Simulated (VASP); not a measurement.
## CmSe2 under several levels and settings

Aim: see what CmSe2 gives as the level of theory, the job and the settings change. The steps: reference run and relaxing cell and atoms (r2SCAN + rVV10 + U, through ASE). The start is a cell from a database of measured crystal structures.

Calculated with VASP 6.6.1; PBE, spin-polarised from a ferromagnetic start; plane waves and PAW (Cm, Se), in the first sound run; inputs show where later runs differ.

## 1. Starting point

The structure is tetragonal, space group P4/nmm (No. 129). The conventional cell has a = 4.096 Å, b = 4.096 Å, c = 8.369 Å, α = 90.00°, β = 90.00°, γ = 90.00°. Nearest to Cm lie 9 Se at 3.01 to 3.05 Å. Nearest to Se lie 5 Cm at 3.01 Å. Se has 4 Se at 2.90 Å and 4 Cm at 3.05 Å nearest. Farther neighbours and most contacts between anions are not listed.

Structure file:

```cif
data_structure
_symmetry_space_group_name_H-M 'P 1'
_symmetry_Int_Tables_number 1
_cell_length_a 4.0960
_cell_length_b 4.0960
_cell_length_c 8.3690
_cell_angle_alpha 90.000
_cell_angle_beta 90.000
_cell_angle_gamma 90.000
_cell_volume 140.41
loop_
_atom_site_label
_atom_site_type_symbol
_atom_site_fract_x
_atom_site_fract_y
_atom_site_fract_z
_atom_site_occupancy
Cm1 Cm 0.00000 0.50000 0.73000 1
Cm2 Cm 0.50000 0.00000 0.27000 1
Se3 Se 0.00000 0.50000 0.37000 1
Se4 Se 0.50000 0.00000 0.63000 1
Se5 Se 0.50000 0.50000 0.00000 1
Se6 Se 0.00000 0.00000 0.00000 1
```

## 2. Reference run

A single point gives energy, forces and stress at these settings. PBE, the usual starting point, adds the gradient of the density.

Contents of INCAR:

```
SYSTEM = CmSe2
PREC = Accurate
ENCUT = 400
EDIFF = 1E-06
NELM = 150
ISMEAR = -1
SIGMA = 0.05
LREAL = .FALSE.
ALGO = Normal
GGA = PE
NBANDS = 40
ISPIN = 2
MAGMOM = 7 7 0 0 0 0
LMAXMIX = 6
AMIX = 0.2
BMIX = 1E-04
AMIX_MAG = 0.8
BMIX_MAG = 1E-04
LORBIT = 11
LWAVE = .FALSE.
LCHARG = .FALSE.
KPAR = 2
ISIF = 2
```

Contents of POSCAR:

```
CmSe2
1.0
    4.0960000000      0.0000000000      0.0000000000
    0.0000000000      4.0960000000      0.0000000000
    0.0000000000      0.0000000000      8.3690000000
Cm Se
2 4
Direct
    0.0000000000      0.5000000000      0.7300000000
    0.5000000000      0.0000000000      0.2700000000
    0.0000000000      0.5000000000      0.3700000000
    0.5000000000      0.0000000000      0.6300000000
    0.5000000000      0.5000000000      0.0000000000
    0.0000000000      0.0000000000      0.0000000000
```

Contents of KPOINTS:

```
Automatic mesh
0
Gamma
7 7 4
0 0 0
```

PAW data sets: Cm and Se (PBE family, release 64).

The run is started by

```
$ mpirun -np 2 vasp_std
```

The program printed:

```text
[banner, memory and clock lines left out]
running    2 mpi-ranks, on    1 nodes
 distrk:  each k-point on    1 cores,    2 groups
 distr:  one band on    1 cores,    1 groups

 POSCAR found type information on POSCAR CmSe
 POSCAR found :  2 types and       6 ions
 LDA part: xc-table for (Slater+PW92), standard interpolation
 POSCAR, INCAR and KPOINTS ok, starting setup
 FFT: planning ... GRIDC
 FFT: planning ... GRID_SOFT
 FFT: planning ... GRID
 WAVECAR not read
 entering main loop
       N       E                     dE             d eps       ncg     rms          rms(c)
DAV:   1     0.475762733451E+03    0.47576E+03   -0.23053E+04  4800   0.148E+03
DAV:   2     0.246871483677E+02   -0.45108E+03   -0.43367E+03  5544   0.362E+02
DAV:   3    -0.648288210237E+02   -0.89516E+02   -0.87263E+02  5448   0.149E+02
DAV:   4    -0.725086882019E+02   -0.76799E+01   -0.76166E+01  7640   0.375E+01
DAV:   5    -0.727417308697E+02   -0.23304E+00   -0.23253E+00  7608   0.596E+00    0.568E+01
DAV:   6    -0.144397549043E+03   -0.71656E+02   -0.93761E+02  7936   0.181E+02    0.139E+02
DAV:   7    -0.742416365496E+02    0.70156E+02   -0.12354E+02  6920   0.497E+01    0.848E+01
DAV:   8    -0.545665440525E+02    0.19675E+02   -0.18726E+02  7296   0.560E+01    0.310E+01
DAV:   9    -0.570599090526E+02   -0.24934E+01   -0.11021E+01  7008   0.162E+01    0.303E+01
DAV:  10    -0.579752553353E+02   -0.91535E+00   -0.14701E+00  7536   0.929E+00    0.215E+01
DAV:  11    -0.577502656473E+02    0.22499E+00   -0.50236E+00  6824   0.197E+01    0.149E+01
DAV:  12    -0.582600149354E+02   -0.50975E+00   -0.13351E+00  7072   0.491E+00    0.138E+01
DAV:  13    -0.585457768063E+02   -0.28576E+00   -0.11904E-01  8064   0.270E+00    0.125E+01
DAV:  14    -0.590280089081E+02   -0.48223E+00   -0.84170E-02  7112   0.217E+00    0.875E+00
DAV:  15    -0.587785320153E+02    0.24948E+00   -0.29370E-01  7544   0.517E+00    0.497E+00
DAV:  16    -0.586075429908E+02    0.17099E+00   -0.92175E-02  7328   0.241E+00    0.406E+00
DAV:  17    -0.583350541176E+02    0.27249E+00   -0.34620E-01  7704   0.682E+00    0.269E+00
DAV:  18    -0.582664892481E+02    0.68565E-01   -0.20898E-01  7752   0.361E+00    0.248E+00
DAV:  19    -0.582587595677E+02    0.77297E-02   -0.41613E-02  8056   0.112E+00    0.271E+00
DAV:  20    -0.582541177984E+02    0.46418E-02   -0.98582E-03  7008   0.955E-01    0.236E+00
DAV:  21    -0.582504218227E+02    0.36960E-02   -0.45634E-03  7712   0.563E-01    0.200E+00
DAV:  22    -0.582508123143E+02   -0.39049E-03   -0.21249E-03  7352   0.340E-01    0.135E+00
DAV:  23    -0.582493519259E+02    0.14604E-02   -0.14685E-03  6784   0.462E-01    0.735E-01
DAV:  24    -0.582481179335E+02    0.12340E-02   -0.57131E-03  6888   0.856E-01    0.352E-01
DAV:  25    -0.582484165497E+02   -0.29862E-03   -0.11637E-03  6744   0.234E-01    0.952E-02
DAV:  26    -0.582484113420E+02    0.52076E-05   -0.12682E-04  8824   0.708E-02    0.133E-01
DAV:  27    -0.582483836112E+02    0.27731E-04   -0.15138E-04  8008   0.130E-01    0.750E-02
DAV:  28    -0.582483884105E+02   -0.47992E-05   -0.51111E-05  7832   0.388E-02    0.732E-02
DAV:  29    -0.582483916365E+02   -0.32260E-05   -0.12237E-05  6272   0.364E-02    0.502E-02
DAV:  30    -0.582483918989E+02   -0.26243E-06   -0.17452E-06  4616   0.820E-03
   1 F= -.58248392E+02 E0= -.58242381E+02  d E =-.120211E-01  mag=    13.8579
```

Wall time 4.9 min (2 MPI ranks of AMD EPYC 7R43, shared host); peak memory 0.66 GiB.

Lines that name or quote the potential files are left out of all logs, and their timing lines are given in words.

OUTCAR, selected parts (step 2):

```text
ion  position               nearest neighbor table
   1  0.000  0.500  0.730-   3 3.01   4 3.01   4 3.01   4 3.01   4 3.01   6 3.05   6 3.05   5 3.05
                             5 3.05
   2  0.500  0.000  0.270-   4 3.01   3 3.01   3 3.01   3 3.01   3 3.01   5 3.05   6 3.05   6 3.05
                             5 3.05
   3  0.000  0.500  0.370-   1 3.01   2 3.01   2 3.01   2 3.01   2 3.01
   4  0.500  0.000  0.630-   2 3.01   1 3.01   1 3.01   1 3.01   1 3.01
   5  0.500  0.500  0.000-   1 3.05   2 3.05   2 3.05   1 3.05
   6  0.000  0.000  0.000-   1 3.05   2 3.05   1 3.05   2 3.05

  LATTYP: Found a simple tetragonal cell.
 ALAT       =     4.0960000000
 C/A-ratio  =     2.0432128906

 Subroutine GETGRP returns: Found 16 space group operations
 (whereof  8 operations were pure point group operations)

The static configuration has the point symmetry D_2d.
 The point group associated with its full space group is D_4h.

 Found     30 irreducible k-points:

   k-points           NKPTS =     30   k-points in BZ     NKDIM =     30   number of bands    NBANDS=     40

   dimension x,y,z NGX =    28 NGY =   28 NGZ =   56
   dimension x,y,z NGXF=    56 NGYF=   56 NGZF=  112

   ENCUT  =  400.0 eV  29.40 Ry    5.42 a.u.   6.68  6.68 13.65*2*pi/ulx,y,z

   NELECT =      60.0000    total number of electrons

 k-points in reciprocal lattice and weights: Automatic mesh
   0.00000000  0.00000000  0.00000000       0.005
   0.14285714  0.00000000  0.00000000       0.020
   0.28571429  0.00000000  0.00000000       0.020
   0.42857143  0.00000000  0.00000000       0.020
   0.14285714  0.14285714  0.00000000       0.020
   0.28571429  0.14285714  0.00000000       0.041
   0.42857143  0.14285714  0.00000000       0.041
   0.28571429  0.28571429  0.00000000       0.020
   0.42857143  0.28571429  0.00000000       0.041
[...]
0.42857143  0.28571429  0.50000000       0.041
   0.42857143  0.42857143  0.50000000       0.020

 average (electrostatic) potential at core
       1 -87.2333       2 -87.2333       3 -50.5209       4 -50.5209       5 -51.6229
       6 -51.6229

 E-fermi :   7.3750

 spin component 1
 k-point     1 :       0.0000    0.0000    0.0000
  band No.  band energies     occupation
    ...
     33       5.6248      1.00000
     34       6.7799      0.99999
     35       6.8500      0.99997
     36       6.8500      0.99997
     37       7.2788      0.87269
     38       8.2752      0.00000
     39       8.2752      0.00000
     40       8.8764      0.00000

 k-point     2 :       0.1429    0.0000    0.0000
  band No.  band energies     occupation
    ...
     32       5.3866      1.00000
     33       5.5139      1.00000
     34       6.3550      1.00000
     35       6.3802      1.00000
     36       6.8290      0.99998
     37       7.7454      0.00061
     38       7.7612      0.00044
     39       7.9322      0.00001
     40       9.1888      0.00000

 k-point     3 :       0.2857    0.0000    0.0000
  band No.  band energies     occupation
    ...
     34       5.5961      1.00000
     35       5.9737      1.00000
     36       6.6655      1.00000
     37       6.6694      1.00000
     38       6.6820      1.00000
     39       9.2393      0.00000
     40       9.5127      0.00000

 k-point     4 :       0.4286    0.0000    0.0000
  band No.  band energies     occupation
    ...
     34       5.3473      1.00000
     35       5.6357      1.00000
     36       5.7117      1.00000
     37       5.8241      1.00000
     38       6.1701      1.00000
     39       9.7458      0.00000
     40       9.9796      0.00000

 k-point     5 :       0.1429    0.1429    0.0000
  band No.  band energies     occupation
    ...
     33       5.4827      1.00000
     34       5.5273      1.00000
     35       6.4192      1.00000
     36       6.6557      1.00000
     37       6.7761      0.99999
     38       8.3294      0.00000
     39       8.5392      0.00000
     40       9.4152      0.00000

 k-point     6 :       0.2857    0.1429    0.0000
  band No.  band energies     occupation
    ...
     33       5.3112      1.00000
     34       5.4558      1.00000
     35       5.4561      1.00000
     36       6.2131      1.00000
     37       6.4694      1.00000
     38       8.2015      0.00000
     39       9.3214      0.00000
     40       9.9349      0.00000

  Total        1.2123149      1.2123149      2.1200041      0.0000000     -0.0000000      0.0000000
  in kB       13.8335156     13.8335156     24.1910001      0.0000000     -0.0000000      0.0000000
  external PRESSURE =      17.2860104 kB  Pullay stress =       0.0000000 kB

  energy-cutoff  :      400.00
  volume of cell :      140.41
      direct lattice vectors                 reciprocal lattice vectors
     4.096000000  0.000000000  0.000000000     0.244140625  0.000000000  0.000000000
     0.000000000  4.096000000  0.000000000     0.000000000  0.244140625  0.000000000
     0.000000000  0.000000000  8.369000000     0.000000000  0.000000000  0.119488589

 POSITION                                       TOTAL-FORCE (eV/Angst)
 -----------------------------------------------------------------------------------
      0.00000      2.04800      6.10937         0.000000     -0.000000     -0.313647
      2.04800      0.00000      2.25963         0.000000     -0.000000      0.313647
      0.00000      2.04800      3.09653         0.000000      0.000000     -0.097624
      2.04800      0.00000      5.27247         0.000000     -0.000000      0.097624
      2.04800      2.04800      0.00000         0.000000      0.000000      0.000000
      0.00000      0.00000      0.00000         0.000000     -0.000000      0.000000
 -----------------------------------------------------------------------------------
    total drift:                                0.000000      0.000000      0.000000

  FREE ENERGIE OF THE ION-ELECTRON SYSTEM (eV)
  ---------------------------------------------------
  free  energy   TOTEN  =       -58.2483918989 eV

  energy  without entropy=      -58.2363707535  energy(sigma->0) =      -58.24238133

 total charge
# of ion       s       p       d       f       tot
--------------------------------------------------
    1        2.139   6.273   0.669   7.052  16.133
    2        2.139   6.273   0.669   7.052  16.133
    3        1.442   2.437   0.019   0.000   3.898
    4        1.442   2.437   0.019   0.000   3.898
    5        1.498   2.255   0.045   0.000   3.798
    6        1.498   2.255   0.045   0.000   3.798
--------------------------------------------------
tot         10.158  21.930   1.466  14.104  47.658

 magnetization (x)
# of ion       s       p       d       f       tot
--------------------------------------------------
    1        0.023  -0.108   0.130   6.656   6.701
    2        0.023  -0.108   0.130   6.656   6.701
    3       -0.002  -0.029   0.005   0.000  -0.026
    4       -0.002  -0.029   0.005   0.000  -0.026
    5        0.001  -0.037   0.002   0.000  -0.033
    6        0.001  -0.037   0.002   0.000  -0.033
--------------------------------------------------
tot          0.045  -0.347   0.273  13.312  13.284

[... 6 further parts left out ...]
```

The magnetic state follows from one typed start and may not be the lowest. The k-mesh is coarse for a metal. Without U or exact exchange the f electrons of Cm come out too delocalised, which can shrink the cell and pin f bands at the Fermi level. LASPH is off, so gradient terms of the non-spherical density inside the spheres are left out; for open d or f shells this can shift gaps and moments.

Numbers from this step:

```yaml
scf_cycles: 30
electrons: 60
bands: 40
irreducible_k_points: 30
symmetry_operations: 16
free_energy_toten: -58.2484 eV
energy_at_zero_smearing: -58.2424 eV
fermi_energy: 7.375 eV
pressure: 1.729 GPa
moment_of_the_cell_from_the_last_line_of_the_log: 13.86 μB
metallic: yes
```

Spin moment in the PAW sphere by atom:

```tsv
atom	spin moment in the PAW sphere (μB)
Cm1	6.70
Cm2	6.70
Se3	-0.03
Se4	-0.03
Se5	-0.03
Se6	-0.03
```

Force by atom:

```tsv
atom	x (eV/Å)	y (eV/Å)	z (eV/Å)	size
Cm1	0.000	0.000	-0.314	0.314
Cm2	0.000	0.000	0.314	0.314
Se3	0.000	0.000	-0.098	0.098
Se4	0.000	0.000	0.098	0.098
Se5	0.000	0.000	0.000	0.000
Se6	0.000	0.000	0.000	0.000
```

The pressure is 1.73 GPa and the largest force 0.314 eV/Å, so the cell is not at a minimum at these settings.

## 3. Relaxing cell and atoms (r2SCAN + rVV10 + U, through ASE)

This step: r2SCAN with rVV10, DFT+U (Cm f 8 eV), no spin polarisation; plane waves and PAW (Cm, Se) (VASP 6.6.1).

The start need not lie at this functional's minimum. ISIF = 3 frees volume, shape and positions, and EDIFFG sets the threshold on forces and stress at which the search stops. r2SCAN adds the kinetic-energy density, costs more than a GGA and is run with LASPH. LUSE_VDW switches on a nonlocal correlation term for dispersion. A Hubbard U penalises fractional filling of the localised shell, which semilocal functionals favour.

Contents of run.py:

```python
import numpy as np
from ase.calculators.vasp import Vasp
from ase.io import read

atoms = read('CmSe2.cif')

calc = Vasp(
    xc='r2scan',
    pp='PBE',
    prec='Accurate',
    encut=400,
    ediff=1e-06,
    nelm=100,
    ismear=-1,
    sigma=0.05,
    lreal=False,
    algo='Normal',
    luse_vdw=True,
    bparam=11.95,
    cparam=0.0093,
    lasph=True,
    nbands=37,
    ldau=True,
    ldautype=1,
    ldaul=[3, -1],
    ldauu=[8.0, 0.0],
    ldauj=[1.0, 0.0],
    ldauprint=1,
    lmaxmix=6,
    lorbit=11,
    lwave=False,
    lcharg=False,
    kpar=2,
    ibrion=2,
    nsw=60,
    isif=3,
    ediffg=-0.01,
    pp_version='64',
    setups={'Cm': '', 'Se': ''},
    kpts=(6, 6, 3),
    gamma=True,
    txt='vasp.out',
    custom={'IVDW_NL': '2'},
)
atoms.calc = calc

print("energy (eV):", round(atoms.get_potential_energy(), 6))
print("Fermi level (eV):", round(calc.get_fermi_level(), 4))
print("forces (eV/A):")
print(np.round(atoms.get_forces(), 4))
print("stress (GPa, Voigt, tension positive):", np.round(atoms.get_stress() * 160.21766, 3))
print("cell (A, degrees):", np.round(atoms.cell.cellpar(), 4))
print("volume (A^3):", round(atoms.get_volume(), 4))
print("positions:")
print(np.round(atoms.get_scaled_positions(), 5))
```

Contents of CmSe2.cif:

```cif
data_CmSe2
_cell_length_a 4.09600000
_cell_length_b 4.09600000
_cell_length_c 8.36900000
_cell_angle_alpha 90.00000000
_cell_angle_beta 90.00000000
_cell_angle_gamma 90.00000000
_space_group_name_H-M_alt 'P1'
_space_group_name_Hall 'P 1'
_space_group_IT_number 1
loop_
_space_group_symop_operation_xyz
'x,y,z'
loop_
_atom_site_label
_atom_site_type_symbol
_atom_site_symmetry_multiplicity
_atom_site_Wyckoff_symbol
_atom_site_fract_x
_atom_site_fract_y
_atom_site_fract_z
_atom_site_occupancy
Cm1 Cm 1 a 0.0000000000 0.5000000000 0.7300000000 1
Cm2 Cm 1 a 0.5000000000 0.0000000000 0.2700000000 1
Se1 Se 1 a 0.0000000000 0.5000000000 0.3700000000 1
Se2 Se 1 a 0.5000000000 0.0000000000 0.6300000000 1
Se3 Se 1 a 0.5000000000 0.5000000000 0.0000000000 1
Se4 Se 1 a 0.0000000000 0.0000000000 0.0000000000 1
```

The run is started by

```
$ export ASE_VASP_COMMAND="mpirun -np 2 vasp_std"
$ python run.py
```

The program printed:

```text
energy (eV): -240.709347
Fermi level (eV): 6.0287
forces (eV/A):
[[ 0.      0.      0.0051]
 [-0.      0.     -0.0051]
 [-0.      0.     -0.0026]
 [ 0.     -0.      0.0026]
 [-0.     -0.      0.    ]
 [-0.      0.      0.    ]]
stress (GPa, Voigt, tension positive): [ 0.001  0.001  0.016 -0.     0.    -0.   ]
cell (A, degrees): [ 4.0747  4.0747  8.6697 90.     90.     90.    ]
volume (A^3): 143.946
positions:
[[0.      0.5     0.71038]
 [0.5     0.      0.28962]
 [0.      0.5     0.36886]
 [0.5     0.      0.63114]
 [0.5     0.5     0.     ]
 [0.      0.      0.     ]]
```

It took 51 min on 2 MPI ranks; peak memory 0.76 GiB.

ASE turned this into the INCAR:

```
ENCUT = 400.000000
SIGMA = 0.050000
BPARAM = 11.950000
CPARAM = 0.009300
EDIFF = 1.00e-06
EDIFFG = -1.00e-02
ALGO = Normal
METAGGA = R2SCAN
PREC = Accurate
IBRION = 2
ISIF = 3
ISMEAR = -1
KPAR = 2
LDAUPRINT = 1
LDAUTYPE = 1
LMAXMIX = 6
LORBIT = 11
NBANDS = 37
NELM = 100
NSW = 60
LDAUL = 3 -1
LDAUU = 8.0 0.0
LDAUJ = 1.0 0.0
LASPH = .TRUE.
LCHARG = .FALSE.
LDAU = .TRUE.
LUSE_VDW = .TRUE.
LWAVE = .FALSE.
LREAL = .FALSE.
IVDW_NL = 2  # <Custom ASE key>
```

ASE turned this into the KPOINTS:

```
KPOINTS created by Atomic Simulation Environment
0
Gamma
6 6 3
0 0 0
```

(Part 1 of 3 ends here.)

[Lines on the potential files, build, host, timing and source positions are cut from VASP's logs without a mark.]

[Logs are printed without paths, hosts, clocks, repeated set-up lines and the standing remarks that a program may print on its own settings, such as how far it seeks lower states.]

[Hosts, paths, dates, database ids (printed as entryN), source tags and the programs' standing remarks are cut or masked in the printed files.]

[A measured line is paired with the nearest computed mode of its activity, which favours agreement.]

[In band tables of VASP the shares of atoms and orbitals are scaled to a sum of 1 inside the atoms' spheres.]
